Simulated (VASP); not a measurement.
Wanted: the native input for a VASP 6.6.1 run.

```yaml
Task: single point
Functional: PBEsol
Potentials_or_basis: VASP PAW PBE potentials, release 64 (K_sv, Na_pv, Cl)
Cutoff: 520 eV
k_mesh: 6 × 6 × 6
Occupations: gaussian, width 0.05 eV
Spin: no spin polarisation
Dipole_correction: no
Further_INCAR_settings: ALGO = Normal; EDIFF = 1e-06; NBANDS = 23
```

The structure of KNaCl2 lies in POSCAR:

```
KNaCl2
1.0
    2.1176152556      1.2226057379      6.7410042436
   -2.1176152556      1.2226057379      6.7410042436
    0.0000000000     -2.4452114758      6.7410042436
K Na Cl
1 1 2
Direct
    0.5000000000      0.5000000000      0.5000000000
    0.0000000000      0.0000000000      0.0000000000
    0.7404658000      0.7404658000      0.7404658000
    0.2595342000      0.2595342000      0.2595342000
```

This cell differs from its parent crystal: strain +0.015 along x and y, -0.030 along z.

These files were run (other wordings do the same):

INCAR

```
SYSTEM = KNaCl2
ALGO = Normal
EDIFF = 1E-6
ENCUT = 520
GGA = PS
ISIF = 2
ISMEAR = 0
LASPH = .True.
LCHARG = .True.
LELF = .True.
LREAL = .False.
LVHAR = .True.
LWAVE = .False.
NBANDS = 23
NELM = 100
PREC = Accurate
SIGMA = 0.05
```

KPOINTS

```
k-points
0
Gamma
  6 6 6
  0 0 0
```

Potentials or basis: VASP PAW PBE potentials, release 64 (K_sv, Na_pv, Cl).

Run with:

```sh
$ cat potpaw_PBE.64/K_sv/POTCAR potpaw_PBE.64/Na_pv/POTCAR potpaw_PBE.64/Cl/POTCAR > POTCAR
$ mpirun -np 1 vasp_std > vasp.out
```

It gave:

The pressure is -0.1 GPa, the largest force is 0.038 eV/Å and the band gap on the k mesh is 4.88 eV.

Caveat: the cell differs from its parent crystal (strain +0.015 along x and y, -0.030 along z); the PAW data sets were made with another functional, which shifts forces and pressure a little.

Wall time 110 s on 1 thread of Intel(R) Xeon(R) 6975P-C (Granite Rapids) (shared host), peak memory 0.42 GiB.
